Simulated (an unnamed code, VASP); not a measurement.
**CaF2 (Fluorite) in two plane-wave programs**

Wanted: the spread between two codes on one cell, functional and k mesh. The cell is taken from a series of VASP runs on this material, whose earlier steps may have relaxed, scaled or displaced it; both programs get it as it stands.

Program: the unnamed code. Level of theory: plane waves, with VASP 6.6.1 beside it; relaxation of cell and atoms at PBE and relaxation of cell and atoms at r2SCAN with rVV10. Results are calculated unless marked as measured.

### 1. Set-up

The structure is cubic, space group Fm-3m (No. 225). The conventional cell has a = 5.516 Å, b = 5.516 Å, c = 5.516 Å, α = 90.00°, β = 90.00°, γ = 90.00°. Nearest to Ca lie 8 F at 2.39 Å. F has 4 Ca at 2.39 Å nearest. Farther neighbours and most contacts between anions are not listed.

### 2. VASP: relaxation of cell and atoms, PBE

The relaxed volume is the usual yardstick between codes: its relative difference is about their pressure difference at one cell divided by the bulk modulus.

Lines of VASP's logs that name or quote its potential files are left out.

Input file INCAR:

```
SYSTEM = CaF2
PREC = Accurate
ENCUT = 520
EDIFF = 1E-06
NELM = 100
ISMEAR = 0
SIGMA = 0.03
LREAL = .FALSE.
ALGO = Normal
GGA = PE
NBANDS = 18
LORBIT = 11
LWAVE = .FALSE.
LCHARG = .FALSE.
KPAR = 8
IBRION = 2
NSW = 50
ISIF = 3
EDIFFG = -0.006
```

Input file POSCAR:

```
CaF2
1.0
    0.0000000000      2.7580413626      2.7580413626
    2.7580413626      0.0000000000      2.7580413626
    2.7580413626      2.7580413626      0.0000000000
Ca F
1 2
Direct
    0.0000000000      0.0000000000      0.0000000000
    0.7500000000      0.7500000000      0.7500000000
    0.2500000000      0.2500000000      0.2500000000
```

Input file KPOINTS:

```
Automatic mesh
0
Gamma
8 8 8
0 0 0
```

The projector-augmented-wave data sets are Ca_sv and F (PBE family, release 64).

Run with:

```console
> mpirun -np 8 vasp_std
```

Numbers of over 12 decimals in the logs are rounded to 6 here.

The program printed:

```text
[banner, memory and clock lines left out]
running    8 mpi-ranks, on    1 nodes
 distrk:  each k-point on    1 cores,    8 groups
 distr:  one band on    1 cores,    1 groups

 POSCAR found type information on POSCAR CaF
 POSCAR found :  2 types and       3 ions
|                                                                             |
|           W    W    AA    RRRRR   N    N  II  N    N   GGGG   !!!           |
|           W    W   A  A   R    R  NN   N  II  NN   N  G    G  !!!           |
|           W    W  A    A  R    R  N N  N  II  N N  N  G       !!!           |
|           W WW W  AAAAAA  RRRRR   N  N N  II  N  N N  G  GGG   !            |
|           WW  WW  A    A  R   R   N   NN  II  N   NN  G    G                |
|           W    W  A    A  R    R  N    N  II  N    N   GGGG   !!!           |
|                                                                             |
|     For optimal performance we recommend to set                             |
|       NCORE = 2 up to number-of-cores-per-socket                            |
|     NCORE specifies how many cores store one orbital (NPAR=cpu/NCORE).      |
|     This setting can greatly improve the performance of VASP for DFT.       |
|     The default, NCORE=1 might be grossly inefficient on modern             |
|     multi-core architectures or massively parallel machines. Do your        |
|     Unfortunately you need to use the default for GW and RPA                |
|     calculations (for HF NCORE is supported but not extensively tested      |
|     yet).                                                                   |
|                                                                             |

 LDA part: xc-table for (Slater+PW92), standard interpolation
 POSCAR, INCAR and KPOINTS ok, starting setup
 FFT: planning ... GRIDC
 FFT: planning ... GRID_SOFT
 FFT: planning ... GRID
 WAVECAR not read
 entering main loop
       N       E                     dE             d eps       ncg     rms          rms(c)
DAV:   1     0.219325908321E+03    0.21933E+03   -0.13589E+04  1044   0.135E+03
DAV:   2    -0.797195417666E+01   -0.22730E+03   -0.22186E+03  1292   0.363E+02
DAV:   3    -0.183039575820E+02   -0.10332E+02   -0.10304E+02  1146   0.832E+01
DAV:   4    -0.186489657883E+02   -0.34501E+00   -0.34470E+00  1700   0.120E+01
DAV:   5    -0.186516479587E+02   -0.26822E-02   -0.26821E-02  1196   0.123E+00    0.803E+00
DAV:   6    -0.173146063467E+02    0.13370E+01   -0.61944E+00  1084   0.169E+01    0.309E+00
DAV:   7    -0.173169499589E+02   -0.23436E-02   -0.15171E-01  1270   0.359E+00    0.171E+00
DAV:   8    -0.173362637924E+02   -0.19314E-01   -0.39250E-02  1230   0.216E+00    0.184E-01
DAV:   9    -0.173399073464E+02   -0.36436E-02   -0.80247E-03  1334   0.634E-01    0.140E-01
DAV:  10    -0.173406587947E+02   -0.75145E-03   -0.14879E-03  1118   0.313E-01    0.159E-02
DAV:  11    -0.173406775381E+02   -0.18743E-04   -0.51765E-05  1420   0.628E-02    0.999E-03
DAV:  12    -0.173406842461E+02   -0.67080E-05   -0.15029E-05  1274   0.352E-02    0.455E-03
DAV:  13    -0.173406840599E+02    0.18623E-06   -0.43122E-06  1330   0.170E-02
   1 F= -.17340684E+02 E0= -.17340684E+02  d E =-.173407E+02
 curvature:   0.00 expect dE= 0.000E+00 dE for cont linesearch  0.000E+00
 trial: gam= 0.00000 g(F)=  0.181E-48 g(S)=  0.162E-04 ort = 0.000E+00 (trialstep = 0.100E+01)
 search vector abs. value=  0.162E-04
 bond charge predicted
       N       E                     dE             d eps       ncg     rms          rms(c)
DAV:   1    -0.173408481227E+02   -0.16388E-03   -0.37955E-03  1216   0.583E-01    0.102E-01
DAV:   2    -0.173406912535E+02    0.15687E-03   -0.71440E-04  1110   0.204E-01    0.258E-02
DAV:   3    -0.173406767940E+02    0.14460E-04   -0.28656E-05  1490   0.619E-02    0.109E-02
DAV:   4    -0.173406742369E+02    0.25571E-05   -0.15682E-05  1616   0.294E-02    0.366E-03
DAV:   5    -0.173406742302E+02    0.67166E-08   -0.21237E-07   616   0.454E-03
   2 F= -.17340674E+02 E0= -.17340674E+02  d E =0.982968E-05
 trial-energy change:    0.000010  1 .order   -0.000001   -0.000016    0.000015
 step:   0.5195(harm=  0.5195)  dis= 0.00000  next Energy=   -17.340688 (dE=-0.420E-05)
 reached required accuracy - stopping structural energy minimisation
```

Hardware: 8 MPI ranks of Intel Xeon Platinum 8375C at 2.90GHz (Ice Lake), shared host.

Parts of OUTCAR (step 2):

```text
ion  position               nearest neighbor table
   1  0.000  0.000  0.000-   2 2.39   2 2.39   2 2.39   2 2.39   3 2.39   3 2.39   3 2.39   3 2.39

  LATTYP: Found a face centered cubic cell.
 ALAT       =     5.5160827252

 Subroutine GETGRP returns: Found 48 space group operations
 (whereof 48 operations were pure point group operations)

The static configuration has the point symmetry O_h .

 Found     29 irreducible k-points:

   k-points           NKPTS =     29   k-points in BZ     NKDIM =     29   number of bands    NBANDS=     18

   dimension x,y,z NGX =    30 NGY =   30 NGZ =   30
   dimension x,y,z NGXF=    60 NGYF=   60 NGZF=   60

   ENCUT  =  520.0 eV  38.22 Ry    6.18 a.u.   7.25  7.25  7.25*2*pi/ulx,y,z

   NELECT =      24.0000    total number of electrons

 k-points in reciprocal lattice and weights: Automatic mesh
   0.00000000  0.00000000  0.00000000       0.002
   0.12500000  0.00000000  0.00000000       0.016
   0.25000000  0.00000000  0.00000000       0.016
   0.37500000  0.00000000  0.00000000       0.016
   0.50000000  0.00000000  0.00000000       0.008
   0.12500000  0.12500000  0.00000000       0.012
   0.25000000  0.12500000  0.00000000       0.047
   0.37500000  0.12500000  0.00000000       0.047
   0.50000000  0.12500000  0.00000000       0.047
[...]
-0.37500000  0.50000000  0.12500000       0.023
  -0.25000000  0.50000000  0.25000000       0.012

 average (electrostatic) potential at core
       1 -46.1556       2 -76.9717       3 -76.9717

 E-fermi :  -0.9889

 k-point     1 :       0.0000    0.0000    0.0000
  band No.  band energies     occupation
    ...
      8      -3.1436      2.00000
      9      -3.1436      2.00000
     10      -1.3784      2.00000
     11      -1.3784      2.00000
     12      -1.3784      2.00000
     13       5.9708      0.00000
     14       7.9162      0.00000
     15       7.9162      0.00000
     16       9.8606      0.00000
     17       9.8606      0.00000
    ...

 k-point     2 :       0.1250    0.0000    0.0000
  band No.  band energies     occupation
    ...
      8      -3.0769      2.00000
      9      -3.0252      2.00000
     10      -1.5531      2.00000
     11      -1.4469      2.00000
     12      -1.4469      2.00000
     13       6.3649      0.00000
     14       7.9459      0.00000
     15       7.9459      0.00000
     16       9.7176      0.00000
     17       9.8239      0.00000
    ...

 k-point     3 :       0.2500    0.0000    0.0000
  band No.  band energies     occupation
    ...
      8      -2.9011      2.00000
      9      -2.7444      2.00000
     10      -1.9195      2.00000
     11      -1.6222      2.00000
     12      -1.6222      2.00000
     13       7.2655      0.00000
     14       8.0174      0.00000
     15       8.0174      0.00000
     16       9.4891      0.00000
     17       9.7354      0.00000
    ...

  Total       -0.0169350     -0.0169350     -0.0169350     -0.0000000      0.0000000     -0.0000000
  in kB       -0.6460706     -0.6460706     -0.6460706     -0.0000000      0.0000000     -0.0000000
  external PRESSURE =      -0.6460706 kB  Pullay stress =       0.0000000 kB

  energy-cutoff  :      520.00
  volume of cell :       42.00
      direct lattice vectors                 reciprocal lattice vectors
    -0.000000000  2.758853342  2.758853342    -0.181234715  0.181234715  0.181234715
     2.758853342 -0.000000000  2.758853342     0.181234715 -0.181234715  0.181234715
     2.758853342  2.758853342  0.000000000     0.181234715  0.181234715 -0.181234715

 POSITION                                       TOTAL-FORCE (eV/Angst)
 -----------------------------------------------------------------------------------
      2.75885      2.75885      0.00000        -0.000000      0.000000      0.000000
      4.13828      4.13828      4.13828         0.000000      0.000000     -0.000000
      1.37943      1.37943      1.37943        -0.000000     -0.000000      0.000000
 -----------------------------------------------------------------------------------
    total drift:                                0.000000     -0.000000      0.000000

  FREE ENERGIE OF THE ION-ELECTRON SYSTEM (eV)
  ---------------------------------------------------
  free  energy   TOTEN  =       -17.3406742302 eV

  energy  without entropy=      -17.3406742302  energy(sigma->0) =      -17.34067423

 reached required accuracy - stopping structural energy minimisation

 total charge
# of ion       s       p       d       tot
------------------------------------------
    1        2.019   5.866   0.203   8.087
    2        1.733   4.384   0.000   6.117
    3        1.733   4.384   0.000   6.117
--------------------------------------------------
tot          5.485  14.634   0.203  20.322

[... 3 further parts left out ...]
```

### 3. The unnamed code: relaxation of cell and atoms, PBE

The unnamed code runs on its default PAW (the set named soft_2) files.

The same cell, functional, mesh and smearing now go to the unnamed code, which takes its cutoff from its data sets.

Input file input.yaml:

```yaml
crystal:
  lattice:
    - [0.0, 2.7580413626, 2.7580413626]
    - [2.7580413626, 0.0, 2.7580413626]
    - [2.7580413626, 2.7580413626, 0.0]
  atoms:
    - { symbol: Ca, position: [0.0, 0.0, 0.0] }
    - { symbol: F, position: [0.75, 0.75, 0.75] }
    - { symbol: F, position: [0.25, 0.25, 0.25] }
hamiltonian:
  xc: pbe
  pseudopotentials: { kind: paw }
kpoints:
  mp_grid: { grid: [8, 8, 8] }
scf:
  occupations: { method: gaussian, width: 0.03 }
relax:
  f_tol: 0.01
  max_steps: 60
  cell: { stress_tol: 0.05 }
output:
  forces: true
  stress: true
```

Run with:

```console
> dft run input.yaml --threads 4 --pin off --max-ram 9216MiB --backend cpu --events-out ev --progress --plain --runs-dir out
```

The program printed:

```text
Engine: dft, aarch64-unknown-linux-gnu
Pseudopotentials: kind: paw
Pseudopotential: Ca, paw, valence charge 10, recommended cutoff 420 eV (normal), Ca.paw
Pseudopotential: F, paw, valence charge 7, recommended cutoff 420 eV (normal), F.paw
Functional definition: PBE
  parameter kappa = 0.804
  parameter beta = 0.066725
  exchange = pbe_x(kappa = kappa, mu = beta*pi^2/3)
  correlation = pbe_c(beta = beta)
Crystal: 3 atoms, lattice volume = 41.960 Å³
Basis set: ecut = 420 eV, 869 PW (Γ), exchange–correlation on 54×54×54 points (8 copies of the dense FFT grid, shifted against one another)
Bands: 16, of which v1, the nominal top of the filled ones, is band 12 counted from 1 (11 counted from 0)
Symmetry: 48 space group operations
Space group: Fm-3m (ITA 225), of the structure as read, at distance tolerance 3.5e-5 Å
k-points: 29 of 512
Non-local potential: Ca, projectors of the file, l = 0: 3, l = 1: 2, l = 2: 2
Non-local potential: F, projectors of the file, l = 0: 2, l = 1: 2, l = 2: 1
PAW form: soft (Blöchl's): semilocal exchange-correlation on the pseudo side does not see the compensation charge
PAW one-centre angular grid: Ca, 110 points (default); XC on 64 Gauss nodes
PAW one-centre angular grid: F, 110 points (default); XC on 64 Gauss nodes
Initial density: superposition of atomic densities (neutral atoms: chi_scale 0, normalization atom), corrected by the library's trained network
Initial wavefunctions: pseudopotential atomic-orbital guess
Functional: x = pbe(κ = 0.804, μ = 0.219515), c = pbe(β = 0.066725)
SCF iter   1: F=—  HF=-3439.810698 eV  |F-HF|=—  |Δ(HF+E_count)|=         —  Δρ=7.27e-4  dr2=1.28e-4  ethr=1.77e-3  ⟨swp⟩=7.1  Hψ=2901  notcnv=0
preconditioner: auto → none  [insulator: Δε(μ)=7.127 eV  Ē_g=18.270 eV  σ=0.030 eV  W_gap=1.00  n_scr=14 (ndim 8)  ℏωp=26.9 eV  f_vac=0.129  D(μ)=0.00/eV (n_scr^D=0)  ε∞_Penn≈3.2]
SCF iter   2: F=—  HF=-3439.811033 eV  |F-HF|=—  |Δ(HF+E_count)|=   3.35e-4  Δρ=1.04e-3  dr2=3.41e-4  ethr=5.34e-7  ⟨swp⟩=2.4  Hψ=1075  notcnv=0
SCF iter   3: F=—  HF=-3439.810977 eV  |F-HF|=—  |Δ(HF+E_count)|=   5.68e-5  Δρ=4.14e-4  dr2=6.02e-5  ethr=5.34e-7  ⟨swp⟩=2.0  Hψ=638  notcnv=0
SCF iter   4: F=—  HF=-3439.810687 eV  |F-HF|=—  |Δ(HF+E_count)|=   2.90e-4  Δρ=6.89e-5  dr2=1.11e-6  ethr=2.51e-7  ⟨swp⟩=2.0  Hψ=721  notcnv=0
iter 5 did not close the SCF: its close was put off for the readings that it lacked (scf_convergence_deferred on its scf_iter line)
SCF iter   5: F=-3439.810690 eV  HF=-3439.810690 eV  |F-HF|=1.47e-8  |Δ(HF+E_count)|=   3.12e-6  Δρ=1.74e-5  dr2=7.11e-8  ethr=4.63e-9  ⟨swp⟩=2.0  Hψ=812  notcnv=0
SCF iter   6: F=-3439.810690 eV  HF=-3439.810690 eV  |F-HF|=3.76e-9  |Δ(HF+E_count)|=   2.25e-8  Δρ=4.84e-6  dr2=7.51e-9  ethr=2.96e-10  ⟨swp⟩=1.8  Hψ=1555  notcnv=0
SCF 1 converged in 6 iterations: F = -3439.810690 eV  dr2 = 7.51e-9
  greatest PAW one-centre occupation: 0.995 electrons in one spin orbital (limit 2), on the Ca atom at site 0 (counted from 0), in its partial waves of l = 0
relax step   1: F+E_penalty+E_count = -3439.81069023 eV  Δ(F+E_penalty+E_count) = +0.000e0 eV  max|allowed force component| = 4.240e-18 eV/Å  Δτ_max = 0.0000 Å  P = -0.214 GPa  Ω = 41.960 Å³  (6 SCF iters, dr2 threshold 1.00e-7 eV, accepted)
[...]
relax step   2: F+E_penalty+E_count = -3439.81110292 eV  Δ(F+E_penalty+E_count) = -4.127e-4 eV  max|allowed force component| = 2.660e-17 eV/Å  Δτ_max = 0.0000 Å  P = -0.015 GPa  Ω = 41.861 Å³  energy of the carried Pulay correction = +3.424e-4 eV  (4 SCF iters, dr2 threshold 1.14e-7 eV, accepted)
[...]
relax step   3: F+E_penalty+E_count = -3439.81079013 eV  Δ(F+E_penalty+E_count) = +3.128e-4 eV  max|allowed force component| = 2.698e-17 eV/Å  Δτ_max = 0.0000 Å  P = -0.033 GPa  Ω = 41.861 Å³  stress off target by 3.28e-2 GPa  SCF on the basis re-selected at this cell (its energy is not comparable with the rows above)  (7 SCF iters)
basis re-selected at this cell: Δ(F+E_penalty+E_count) = +3.128e-4 eV, ΔP = -0.018 GPa vs the last step (what re-selecting the basis moved, of the pressure what is left beyond the Pulay correction that the steps carried, after the strain that the cell walked since its last selection, with what the two solves' SCF thresholds leave and, on support functions, any second-order correction that the steps lacked; it is no m [...]
SCF converged after 7 iterations
Free energy (F): -3439.810790 eV
Harris-Foulkes:  -3439.810790 eV  (|F-HF|=2.73e-12)
Internal energy: -3439.810790 eV  (E = F + TS)
E sigma→0 (E₀):  -3439.810790 eV
Fermi energy:    6.638366 eV
--- Per-component energies (eV) ---
  E_band       = -193.081807
  E_kinetic    = 693.052024
  E_local      = -1810.769452  (includes V_loc(G=0)·N_el)
  E_nonlocal   = 210.003679
  E_hartree    = 644.811477
  E_xc         = -298.815229
  E_vxc        = -378.282515  (∫ρ·V_xc dr)
  E_paw        = -1259.455043  (= ΣΔE_a)
  E_vpaw       = -196.712569  (= ΣTr[D̂ρ^β])
  E_aug_tail   = 0.004084  (compensation charges beyond the density's cutoff)
  E_ewald      = -1618.642330
  E_smearing   = -0.000000  (= −TS)
  E_closure    = 0.000000  (closes the sum)
  Σ components = -3439.810790   (vs F -3439.810790, Δ=0.00e0)
--- Forces (eV/Å), atoms counted from 1 ---
  atom   1  Ca    -0.00000000     0.00000000     0.00000000
  atom   2  F     -0.00000000    -0.00000000    -0.00000000
  atom   3  F      0.00000000     0.00000000     0.00000000
  max |Σ_I F_I| component: 2.31e-18 eV/Å
--- Stress (GPa, compression-positive) ---
       -0.032780      -0.000000      -0.000000
       -0.000000      -0.032780      -0.000000
       -0.000000       0.000000      -0.032780
  P = ⅓ Tr σ = -0.0328 GPa (-0.328 kbar)
--- Relaxed structure (2 steps of the walk, 2 accepted, 1 SCFs on fresh bases) ---
  F+E_penalty+E_count = -3439.81079013 eV   max|allowed force component| = 2.698e-17 eV/Å   (the final SCF, on the basis selected at the relaxed cell)
  cell:  # Å, volume = 41.8613 Å³
    - [0, 2.755883, 2.755883]
    - [2.755883, 0, 2.755883]
    - [2.755883, 2.755883, 0]
  atoms:
    - { symbol: Ca, position: [0, 0, 0] }
    - { symbol: F, position: [0.750000, 0.750000, 0.750000] }
    - { symbol: F, position: [0.25, 0.25, 0.25] }
```

The job ended after 2 s (4 threads of Arm Neoverse N1, shared host; peak memory 0.29 GiB).

### 4. Side by side

Known differences besides the potentials themselves: both relaxations stop at a tolerance, which leaves soft axes loose, and VASP keeps its plane-wave basis; the cutoff is 420 eV in the unnamed code and 520 eV in VASP; VASP leaves aspherical gradient terms in its spheres out (LASPH is not set), the unnamed code keeps them; the unnamed code adds a Pulay correction to the stress that steers its cell, VASP none. Total energies have different zeros and are not compared.

Compared:

```
                                         quantity  unnamed  VASP  difference
                                      volume (Å³)   41.86  42.00     -0.32 %
edge a after relaxation, in the typed setting (Å)   3.897  3.902     -0.11 %
```

The walks stopped with -0.03 GPa left in the unnamed code and -0.06 GPa in VASP; each walk ends within a tolerance, so the volume difference is uncertain by about these residues over the bulk modulus, most in soft cells.

[end of part 1 of 2]

[Lines on the potential files, build, host, timing and source positions are cut from VASP's logs without a mark.]

[Logs are printed without paths, hosts, clocks, repeated set-up lines and the standing remarks that a program may print on its own settings, such as how far it seeks lower states.]

[Hosts, paths, dates, database ids (printed as entryN), source tags and the programs' standing remarks are cut or masked in the printed files.]
